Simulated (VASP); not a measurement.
# CuSn16O16 (a cell with a defect) in VASP: notebook

The runs below take CuSn16O16 (a cell with a defect) through single point, with PBE.

Program: VASP 6.6.1. These are calculated values, not measurements. Logs are shortened: lines on timing, memory, paths and dates and some standing lists are left out, and cuts for length are marked.

### 1 The cell of the first run

The cell holds a defect, 33 atoms: a = 7.537 Å, b = 7.537 Å, c = 9.329 Å, α = 90.00°, β = 90.00°, γ = 90.00°.

### 2 Single point, PBE

File INCAR:

```
PREC = Accurate
ENCUT = 520
EDIFF = 1E-6
ISMEAR = -1
SIGMA = 0.01
LREAL = Auto
LASPH = True
NELM = 120
ALGO = Normal
ISIF = 2
LWAVE = False
LCHARG = False
GGA = PE
NELECT = 330.0
NBANDS = 188
GGA_COMPAT = False
```

File KPOINTS:

```
Automatic mesh
0
Gamma
  1 1 1
  0.25 0.25 0.25
```

File POSCAR:

```
CuSn16O16
1.0
    7.5371904000      0.0000000000      0.0000000000
    0.0000000000      7.5371904000      0.0000000000
    0.0000000000      0.0000000000      9.3287314100
Sn O Cu
16 16 1
Direct
    0.0007428543      0.2469680564      0.0944133243
    0.2647162217     -0.0152838644      0.3785156265
   -0.0006493378      0.2483092418      0.6415661271
    0.2581823481     -0.0090489196      0.8717138319
   -0.0042178065      0.7520958885      0.1247586297
    0.2555438998      0.5140506459      0.3770911138
   -0.0045080469      0.7529459530      0.6295192710
    0.2514231953      0.5085540952      0.8705774616
    0.4953031218      0.2529028954      0.1245914459
    0.7405759156     -0.0018271246      0.3776080163
    0.4951660375      0.2524956992      0.6296671587
    0.7406092466     -0.0022641266      0.8708255092
    0.5027682764      0.7460098876      0.1271605142
    0.7475418832      0.5015820654      0.3773657572
    0.5053935371      0.7452760857      0.6337394603
    0.7468788845      0.5025559362      0.8701643272
    0.2493859926      0.2501217588     -0.0138895463
   -0.0008121014     -0.0016790439     -0.0131989203
    0.2463411427      0.2484135305      0.4942125974
    0.0007918856      0.0016263401      0.4960419456
    0.2495121316      0.7497341648      0.0071339253
   -0.0004708700      0.5012717526     -0.0013446235
    0.2514767803      0.7494073780      0.5154860878
    0.0004312212      0.4978913711      0.5102437778
    0.7467220465      0.2497270883     -0.0007576368
    0.4991130678     -0.0007516474      0.0071422785
    0.7500877198      0.2495759537      0.5122824840
    0.5007762336     -0.0020880911      0.5142724759
    0.7485910104      0.7499638834     -0.0066459716
    0.4991019271      0.4998505671     -0.0066438283
    0.7486715238      0.7497483592      0.4977455382
    0.4996622033      0.5000348251      0.4989672174
    0.0169841395      0.2453746537      0.3479235183
```

Potentials or basis: VASP PAW PBE potentials, release 64 (Sn_d, O, Cu).

Run with:

```sh
> cat potpaw_PBE.64/Sn_d/POTCAR potpaw_PBE.64/O/POTCAR potpaw_PBE.64/Cu/POTCAR > POTCAR
> mpirun -np 1 vasp_std > vasp.out
```

OUTCAR:

```text
PREC = Accurate
   ENCUT = 520
   EDIFF = 1E-6
   ISMEAR = -1
   LREAL = Auto
   LASPH = True
   NELM = 120
   ISIF = 2
   GGA = PE
   NELECT = 330.0

 ion  position               nearest neighbor table
   1  0.001  0.247  0.094-  25 2.11  22 2.11  18 2.13  17 2.13  33 2.37  12 3.42  16 3.43   4 3.44
                             8 3.44   9 3.74   5 3.74
   2  0.265  0.985  0.379-  28 2.19  23 2.19  19 2.27  20 2.27  33 2.73  13 3.46  15 3.50  11 3.55
                             6 3.55   7 3.56   9 3.57   5 3.58  10 3.59   3 3.74
   3  0.999  0.248  0.642-  27 2.23  24 2.24  20 2.30  19 2.31  33 2.74  16 3.44  12 3.46   8 3.47
                             4 3.49  14 3.65  10 3.66   6 3.72   7 3.74   2 3.74  11 3.74
   4  0.258  0.991  0.872-  26 2.21  21 2.21  17 2.23  18 2.23   1 3.44  15 3.44  11 3.49   3 3.49
                             7 3.50  13 3.53   9 3.56   5 3.57   8 3.64  12 3.64
   5  0.996  0.752  0.125-  21 2.20  22 2.23  29 2.23  18 2.26   6 3.55  14 3.55  16 3.56  10 3.56
                             8 3.56   4 3.57  12 3.57   2 3.58  13 3.72   1 3.74
   6  0.256  0.514  0.377-  32 2.17  23 2.19  19 2.28  24 2.29  33 2.72  13 3.46  15 3.51   2 3.55
                             5 3.55   7 3.55   9 3.56  11 3.56  14 3.71   3 3.72
   7  0.995  0.753  0.630-  23 2.20  24 2.22  31 2.23  20 2.25  16 3.48  12 3.49   8 3.49   4 3.50
                            14 3.55   6 3.55  10 3.55   2 3.56  15 3.69   3 3.74
   8  0.251  0.509  0.871-  30 2.19  21 2.22  17 2.23  22 2.24  15 3.42   1 3.44   3 3.47  11 3.49
                             7 3.49  13 3.54   5 3.56   9 3.56   4 3.64  16 3.73
   9  0.495  0.253  0.125-  26 2.20  25 2.23  30 2.23  17 2.26   4 3.56  10 3.56  14 3.56   6 3.56
                             8 3.56   2 3.57  12 3.57  16 3.57  13 3.72   1 3.74
  10  0.741  0.998  0.378-  31 2.18  28 2.21  20 2.25  27 2.27  33 2.81  13 3.50  15 3.53  11 3.55
                             7 3.55   9 3.56   5 3.56   2 3.59   3 3.66  14 3.74
  11  0.495  0.252  0.630-  28 2.20  27 2.21  32 2.23  19 2.26   8 3.49  12 3.49   4 3.49  16 3.49
                             2 3.55  10 3.55  14 3.56   6 3.56  15 3.72   3 3.74
  12  0.741  0.998  0.871-  29 2.19  26 2.22  18 2.23  25 2.25  15 3.41   1 3.42   3 3.46   7 3.49
                            11 3.49  13 3.54   9 3.57   5 3.57   4 3.64  16 3.73
  13  0.503  0.746  0.127-  26 2.21  21 2.21  29 2.23  30 2.24   2 3.46   6 3.46  14 3.50  10 3.50
                             4 3.53  16 3.54   8 3.54  12 3.54   5 3.72   9 3.72
  14  0.748  0.502  0.377-  31 2.18  32 2.19  24 2.27  27 2.28  33 2.82  13 3.50  15 3.52   7 3.55
                             5 3.55  11 3.56   9 3.56   3 3.65   6 3.71  10 3.74
  15  0.505  0.745  0.634-  28 2.21  23 2.21  31 2.23  32 2.24  16 3.39  12 3.41   8 3.42   4 3.44
                             2 3.50   6 3.51  14 3.52  10 3.53   7 3.69  11 3.72
  16  0.747  0.503  0.870-  29 2.19  30 2.19  22 2.25  25 2.25  15 3.39   1 3.43   3 3.44   7 3.48
                            11 3.49  13 3.54   5 3.56   9 3.57  12 3.73   8 3.73
  17  0.249  0.250  0.986-   1 2.13   8 2.23   4 2.23   9 2.26
  18  0.999  0.998  0.987-   1 2.13   4 2.23  12 2.23   5 2.26
  19  0.246  0.248  0.494-  33 2.20  11 2.26   2 2.27   6 2.28   3 2.31
  20  0.001  0.002  0.496-   7 2.25  10 2.25   2 2.27  33 2.30   3 2.30
  21  0.250  0.750  0.007-   5 2.20  13 2.21   4 2.21   8 2.22
  22  1.000  0.501  0.999-   1 2.11   5 2.23   8 2.24  16 2.25
  23  0.251  0.749  0.515-   2 2.19   6 2.19   7 2.20  15 2.21
  24  0.000  0.498  0.510-   7 2.22   3 2.24  14 2.27   6 2.29
  25  0.747  0.250  0.999-   1 2.11   9 2.23  12 2.25  16 2.25
  26  0.499  0.999  0.007-   9 2.20  13 2.21   4 2.21  12 2.22
  27  0.750  0.250  0.512-  11 2.21   3 2.23  10 2.27  14 2.28
  28  0.501  0.998  0.514-   2 2.19  11 2.20  15 2.21  10 2.21
  29  0.749  0.750  0.993-  12 2.19  16 2.19   5 2.23  13 2.23
  30  0.499  0.500  0.993-   8 2.19  16 2.19   9 2.23  13 2.24
  31  0.749  0.750  0.498-  14 2.18  10 2.18   7 2.23  15 2.23
  32  0.500  0.500  0.499-   6 2.17  14 2.19  11 2.23  15 2.24
  33  0.017  0.245  0.348-  19 2.20  20 2.30   1 2.37   6 2.72   2 2.73   3 2.74  10 2.81  14 2.82

  LATTYP: Found a simple tetragonal cell.
 ALAT       =     7.5371904000
 C/A-ratio  =     1.2376934793

  Lattice vectors:

 A1 = (   7.5371904000,   0.0000000000,   0.0000000000)
 A2 = (   0.0000000000,   7.5371904000,   0.0000000000)
 A3 = (   0.0000000000,   0.0000000000,   9.3287314100)

Analysis of symmetry for initial positions (statically):
=====================================================================
 Subroutine PRICEL returns:
 Original cell was already a primitive cell.

 Routine SETGRP: Setting up the symmetry group for a
 simple tetragonal supercell.

 Subroutine GETGRP returns: Found  1 space group operations
 (whereof  1 operations were pure point group operations)
 out of a pool of 16 trial point group operations.

The static configuration has the point symmetry C_1 .

Analysis of symmetry for dynamics (positions and initial velocities):
=====================================================================
 Subroutine PRICEL returns:
 Original cell was already a primitive cell.

 Routine SETGRP: Setting up the symmetry group for a
 simple tetragonal supercell.

 Subroutine GETGRP returns: Found  1 space group operations
 (whereof  1 operations were pure point group operations)
 out of a pool of 16 trial point group operations.

The dynamic configuration has the point symmetry C_1 .

[... 89 lines left out ...]
----------------------------------------------------------------------------------------

 KPOINTS: Automatic mesh

Automatic generation of k-mesh.
 Grid dimensions read from file:
 generate k-points for:    1    1    1

 Generating k-lattice:

  Cartesian coordinates                     Fractional coordinates (reciprocal lattice)
     0.132675433  0.000000000  0.000000000     1.000000000  0.000000000  0.000000000
     0.000000000  0.132675433  0.000000000     0.000000000  1.000000000  0.000000000
     0.000000000  0.000000000  0.107195711     0.000000000  0.000000000  1.000000000

  Length of vectors
     0.132675433  0.132675433  0.107195711

  Shift w.r.t. Gamma in fractional coordinates (k-lattice)
     0.250000000  0.250000000  0.250000000

 Subroutine IBZKPT returns following result:
 ===========================================

 Found      4 irreducible k-points:

 Following reciprocal coordinates:
            Coordinates               Weight
  0.250000  0.250000  0.250000      2.000000
 -0.250000  0.250000  0.250000      2.000000
 -0.250000 -0.250000  0.250000      2.000000
  0.250000 -0.250000  0.250000      2.000000
   k-points           NKPTS =      4   k-points in BZ     NKDIM =      4   number of bands    NBANDS=    188
   number of dos      NEDOS =    301   number of ions     NIONS =     33
   total plane-waves  NPLWV = 219520
   dimension x,y,z NGX =    56 NGY =   56 NGZ =   70
   dimension x,y,z NGXF=   112 NGYF=  112 NGZF=  140
   ions per type =              16  16   1
   NGX,Y,Z   is equivalent  to a cutoff of  12.35, 12.35, 12.47 a.u.
   NGXF,Y,Z  is equivalent  to a cutoff of  24.70, 24.70, 24.95 a.u.
 SYSTEM =  unknown system
   PREC   = accura    normal or accurate (medium, high low for compatibility)
   ISTART =      0    job   : 0-new  1-cont  2-samecut
   ICHARG =      2    charge: 1-file 2-atom 10-const
   ISPIN  =      1    spin polarized calculation?
   LNONCOLLINEAR =      F non collinear calculations
   LSORBIT =      F    spin-orbit coupling
   LASPH  =      T    aspherical Exc in radial PAW
   ENCUT  =  520.0 eV  38.22 Ry    6.18 a.u.  14.01 14.01 17.35*2*pi/ulx,y,z
   NELM   =    120;   NELMIN=  2; NELMDL= -5     # of ELM steps
   EDIFF  = 0.1E-05   stopping-criterion for ELM
   LREAL  =      T    real-space projection
   EDIFFG = 0.1E-04   stopping-criterion for IOM
   NSW    =      0    number of steps for IOM
   IBRION =     -1    ionic relax: 0-MD 1-quasi-New 2-CG
   NFREE  =      0    steps in history (QN), initial steepest desc. (CG)
   ISIF   =      2    stress and relaxation
   ISYM   =      2    0-nonsym 1-usesym 2-fastsym
   POTIM  = 0.5000    time-step for ionic-motion
   TEBEG  =    0.0;   TEEND  =   0.0 temperature during run
   PSTRESS=    0.0 pullay stress
   NELECT =     330.0000    total number of electrons
   NUPDOWN=      -1.0000    fix difference up-down
   EMIN   =  10.00;   EMAX   =-10.00  energy-range for DOS
   EFERMI =   0.00;   METHOD = LEGACY
   ISMEAR =    -1;   SIGMA  =   0.01  broadening in eV -4-tet -1-fermi 0-gaus
   EFERMI_NEDOS =   21; number of points for ismear=-14 and -15
   IALGO  =     38    algorithm
   IMIX   =      4    mixing-type and parameters
     AMIX     =   0.40;   BMIX     =  1.00
     AMIX_MAG =   1.60;   BMIX_MAG =  1.00
  volume/ion in A,a.u.               =      16.06       108.37
  Fermi-wavevector in a.u.,A,eV,Ry     =   1.397974  2.641787 26.590275  1.954330
  Thomas-Fermi vector in A             =   2.521177
   LORBIT       =      0    0 simple, 1 ext, 2 COOP (PROOUT), +10 PAW based schemes
   GGA     = PE    functional components
   LHFCALC =     F    Hartree Fock is set to
   AEXX    =    0.0000 exact exchange contribution
   IVDW    =     0    specifies the selected vdW correction
   LEPSILON=     F    determine dielectric tensor
   LRPA    =     F    only Hartree local field effects (RPA)
 non-spin polarized calculation
  energy-cutoff  :      520.00
  volume of cell :      529.96
 maximum number of plane-waves:     14275
   NGX = 29   NGY = 29   NGZ = 35

 number of electron     329.9999932 magnetization

 Free energy of the ion-electron system (eV)
  ---------------------------------------------------
  ext. energy  EPLUGINS =         0.00000000
  ---------------------------------------------------
  free energy    TOTEN  =      -190.21140258 eV

  energy without entropy =     -190.21140258  energy(sigma->0) =     -190.21140258

 E-fermi :   8.2133     XC(G=0): -10.7194

 val. band max:        7.9622533383   @ k =   0.2500  -0.2500   0.2500
 cond. band min:       8.5305405766   @ k =  -0.2500   0.2500   0.2500
 fundamental gap:      0.5682872382
 Fermi energy:         8.2132738064

 k-point     1 :       0.2500    0.2500    0.2500
  band No.  band energies     occupation
      1     -14.1739      2.00000
      2     -14.0494      2.00000
      3     -14.0456      2.00000
      4     -13.9933      2.00000
      5     -13.9502      2.00000
      6     -13.9410      2.00000
[... 709 lines left out ...]
    176      10.6582      0.00000
    177      10.9022      0.00000
 [bands above 177 left out]

------------------------ aborting loop because EDIFF is reached ----------------------------------------

  FORCE on cell =-STRESS in cart. coord.  units (eV):
  Direction    XX          YY          ZZ          XY          YZ          ZX
  --------------------------------------------------------------------------------------
  -------------------------------------------------------------------------------------
  Total       15.0698146     15.0739872     10.3247024      0.2646206     -0.1235021      0.4640242
  in kB       45.5592881     45.5719028     31.2137942      0.8000050     -0.3733734      1.4028449
  external PRESSURE =      40.7816617 kB  Pullay stress =       0.0000000 kB

 VOLUME and BASIS-vectors are now :
 -----------------------------------------------------------------------------
  energy-cutoff  :      520.00
  volume of cell :      529.96
      direct lattice vectors                 reciprocal lattice vectors
     7.537190400  0.000000000  0.000000000     0.132675433  0.000000000  0.000000000
     0.000000000  7.537190400  0.000000000     0.000000000  0.132675433  0.000000000
     0.000000000  0.000000000  9.328731410     0.000000000  0.000000000  0.107195711

 POSITION                                       TOTAL-FORCE (eV/Angst)
 -----------------------------------------------------------------------------------
      0.00560      1.86145      0.88076         0.019772      0.004385      0.055775
      1.99522      7.42199      3.53107        -0.023544      0.006134     -0.084275
      7.53230      1.87155      5.98500         0.023010     -0.010997      0.057642
      1.94597      7.46899      8.13198        -0.017951      0.001753     -0.091317
      7.50540      5.66869      1.16384         0.006881      0.006988      0.062646
      1.92608      3.87450      3.51778         0.002869      0.003867     -0.063733
[... 25 lines left out ...]
      3.76605      3.76886      4.65473         0.017895      0.022392      0.063033
      0.12801      1.84944      3.24569         0.008267     -0.067504      0.019440
 -----------------------------------------------------------------------------------
    total drift:                               -0.041874     -0.015874     -0.014438

  FREE ENERGIE OF THE ION-ELECTRON SYSTEM (eV)
  ---------------------------------------------------
  free  energy   TOTEN  =      -190.2114025759 eV

  energy  without entropy=     -190.2114025759  energy(sigma->0) =     -190.21140258
```

Wall time 6.9 min (1 thread of Intel Xeon 6975P-C (Granite Rapids), shared host); peak memory 0.64 GiB.

What came out:

```yaml
Free_energy: -190.2114 eV
Largest_force: 0.093 eV/Å
```

Forces in eV/Å, atoms in the order of the input:
```
Sn   0.020  0.004  0.056
Sn  -0.024  0.006 -0.084
Sn   0.023 -0.011  0.058
Sn  -0.018  0.002 -0.091
Sn   0.007  0.007  0.063
Sn   0.003  0.004 -0.064
Sn   0.006 -0.013  0.072
Sn   0.003  0.012 -0.092
Sn   0.008  0.006  0.078
Sn  -0.027 -0.028 -0.050
Sn  -0.002  0.014  0.076
Sn  -0.018 -0.007 -0.067
Sn   0.001  0.000  0.077
Sn   0.001 -0.016 -0.079
Sn   0.009  0.006  0.080
Sn  -0.018 -0.020 -0.081
O    0.043 -0.037  0.016
O   -0.018  0.019  0.028
O    0.017  0.027  0.032
O   -0.048  0.031  0.014
O    0.007 -0.006 -0.010
O   -0.055  0.028 -0.034
O    0.011  0.009 -0.027
O   -0.011  0.022 -0.005
O    0.028  0.007 -0.030
O   -0.008  0.007 -0.043
O    0.021 -0.014 -0.017
O   -0.026  0.013 -0.052
O    0.016 -0.017  0.019
O   -0.001  0.014  0.042
O    0.022 -0.022  0.035
O    0.018  0.022  0.063
Cu   0.008 -0.068  0.019
```

Caveat: the k points lie up to 0.83 Å⁻¹ apart; the cell carries a net charge on a neutralising background, which shifts energy and pressure; the cell is charged against a uniform background, so pressure and absolute levels hang on convention; spin-orbit coupling is left out, which moves the levels of the heavy elements.

### 3 Single point, PBE

File INCAR:

```
SYSTEM = CuSn16O16
ALGO = Normal ; EDIFF = 1E-6
ENCUT = 520 ; GGA = PE
GGA_COMPAT = .FALSE. ; ISIF = 2
ISMEAR = -1 ; LASPH = .TRUE.
LCHARG = .FALSE. ; LREAL = Auto
LWAVE = .FALSE. ; NBANDS = 188
NELECT = 330.0 ; NELM = 120
PREC = Accurate ; SIGMA = 0.01
```

KPOINTS is that of step 2.

File POSCAR:

```
CuSn16O16
1.0
    7.5371904000      0.0000000000      0.0000000000
    0.0000000000      7.5371904000      0.0000000000
    0.0000000000      0.0000000000      9.3287314100
Sn O Cu
16 16 1
Direct
    0.0007428497      0.2469680214      0.0944133732
    0.2647162794     -0.0152838119      0.3785156679
   -0.0006493136      0.2483092374      0.6415661184
    0.2581824124     -0.0090488626      0.8717138100
   -0.0042177520      0.7520959004      0.1247586568
    0.2555438960      0.5140506998      0.3770911441
   -0.0045080459      0.7529459518      0.6295192499
    0.2514232624      0.5085540893      0.8705774283
    0.4953031305      0.2529028589      0.1245914315
    0.7405759579     -0.0018270734      0.3776080418
    0.4951660767      0.2524956780      0.6296671800
    0.7406092594     -0.0022641063      0.8708254792
    0.5027682464      0.7460099456      0.1271604839
    0.7475418161      0.5015821280      0.3773657795
    0.5053934952      0.7452761177      0.6337394379
    0.7468788370      0.5025559657      0.8701642960
    0.2493860312      0.2501217164     -0.0138895627
   -0.0008121063     -0.0016790076     -0.0131989007
    0.2463411300      0.2484135202      0.4942126424
    0.0007919397      0.0016263355      0.4960419372
    0.2495120728      0.7497341450      0.0071339818
   -0.0004708651      0.5012718002     -0.0013446630
    0.2514767306      0.7494073654      0.5154860601
    0.0004311952      0.4978913628      0.5102437610
    0.7467220146      0.2497271397     -0.0007576593
    0.4991130382     -0.0007516063      0.0071422359
    0.7500877250      0.2495758897      0.5122825162
    0.5007762574     -0.0020880460      0.5142724974
    0.7485910134      0.7499639388     -0.0066459197
    0.4991018935      0.4998505809     -0.0066438830
    0.7486715474      0.7497483412      0.4977454914
    0.4996621818      0.5000348671      0.4989672009
    0.0169841802      0.2453745894      0.3479235126
```

Potentials or basis: VASP PAW PBE potentials, release 64 (Sn_d, O, Cu).

Run with:

```sh
> cat potpaw_PBE.64/Sn_d/POTCAR potpaw_PBE.64/O/POTCAR potpaw_PBE.64/Cu/POTCAR > POTCAR
> mpirun -np 1 vasp_std > vasp.out
```

It took 6.5 min on 1 thread of Intel Xeon 6975P-C (Granite Rapids), shared host; peak memory 0.63 GiB.

It converged, with:

```yaml
Free_energy: -190.2114 eV
Largest_force: 0.093 eV/Å
```

Forces in eV/Å, atoms in the order of the input:
```
Sn   0.020  0.004  0.056
Sn  -0.024  0.006 -0.084
Sn   0.023 -0.011  0.058
Sn  -0.018  0.002 -0.091
Sn   0.007  0.007  0.063
Sn   0.003  0.004 -0.064
Sn   0.006 -0.013  0.072
Sn   0.003  0.012 -0.092
Sn   0.008  0.006  0.078
Sn  -0.027 -0.028 -0.050
Sn  -0.002  0.014  0.076
Sn  -0.018 -0.007 -0.067
Sn   0.001  0.000  0.077
Sn   0.001 -0.016 -0.079
Sn   0.009  0.006  0.080
Sn  -0.018 -0.020 -0.081
O    0.043 -0.037  0.016
O   -0.018  0.019  0.028
O    0.017  0.027  0.032
O   -0.048  0.031  0.014
O    0.007 -0.006 -0.010
O   -0.055  0.028 -0.034
O    0.011  0.009 -0.027
O   -0.011  0.022 -0.005
O    0.028  0.007 -0.030
O   -0.008  0.007 -0.043
O    0.021 -0.014 -0.017
O   -0.026  0.013 -0.052
O    0.016 -0.017  0.019
O   -0.001  0.014  0.042
O    0.022 -0.022  0.035
O    0.018  0.022  0.063
Cu   0.008 -0.068  0.019
```

Levels at points of the mesh, in eV from the Fermi level:
| k point | band 161 | band 162 | band 163 | band 164 | band 165 | band 166 | band 167 | band 168 | band 169 | band 170 |
| --- | --- | --- | --- | --- | --- | --- | --- | --- | --- | --- |
| (0.25, 0.25, 0.25) | -1.83 | -1.72 | -1.70 | -1.22 | -0.28 | 0.37 | 1.12 | 1.30 | 1.62 | 1.79 |

Caveat: the k points lie up to 0.83 Å⁻¹ apart; the cell carries a net charge on a neutralising background, which shifts energy and pressure; the cell is charged against a uniform background, so pressure and absolute levels hang on convention; spin-orbit coupling is left out, which moves the levels of the heavy elements.

[end of part 1 of 2]
